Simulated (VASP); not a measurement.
## SbAs in VASP: the effect of strain

SbAs:

```
Sb As
1.0
     1.95141    1.12664    3.71659
    -1.95141    1.12664    3.71659
     0.00000   -2.25329    3.71659
Sb As
1 1
Cartesian
  0.0000 0.0000 8.5954
  0.0000 0.0000 2.5544
```

The cell is a database's computed one.

The cell isn't the ideal one: strain = -0.04.

Alike in all runs:

```yaml
Program: VASP 6.6.1
Task: relaxation of the atoms
Functional: PBE
Potentials_or_basis: VASP PAW PBE potentials, release 64 (Sb, As)
Cutoff: 520 eV
k_mesh: 8 × 8 × 8
Occupations: fermi-dirac, width 0.05 eV
Spin: no spin polarisation
Strain_kind: biaxial_xy
Further_INCAR_settings: ALGO = Normal; EDIFF = 1e-07; IBRION = 2; EDIFFG = -0.005; NSW = 40
```

Each run relaxes the cell or the atoms first.

**Question.** One run gave: pressure 2.8 GPa. Which strain did it use?
A. -0.01
B. -0.02
C. 0.04
D. 0
E. 0.02

**Answer.** B.

| strain | pressure (GPa) |
| --- | --- |
| -0.04 | 5.0 |
| -0.02 | 2.8 |
| -0.01 | 1.7 |
| 0 | 0.6 |
| 0.01 | -0.4 |
| 0.02 | -1.4 |
| 0.04 | -3.0 |

Cost: 7 timed runs behind this (PBE relaxation; inputs of 2 atoms) took 88 s to 2.4 min of wall time each (median 1.8 min), on one MPI rank of AMD EPYC 7R43 (Zen 3). Launch command: `mpirun -np 1 vasp_std > vasp.out`. The hosts were shared with other jobs.
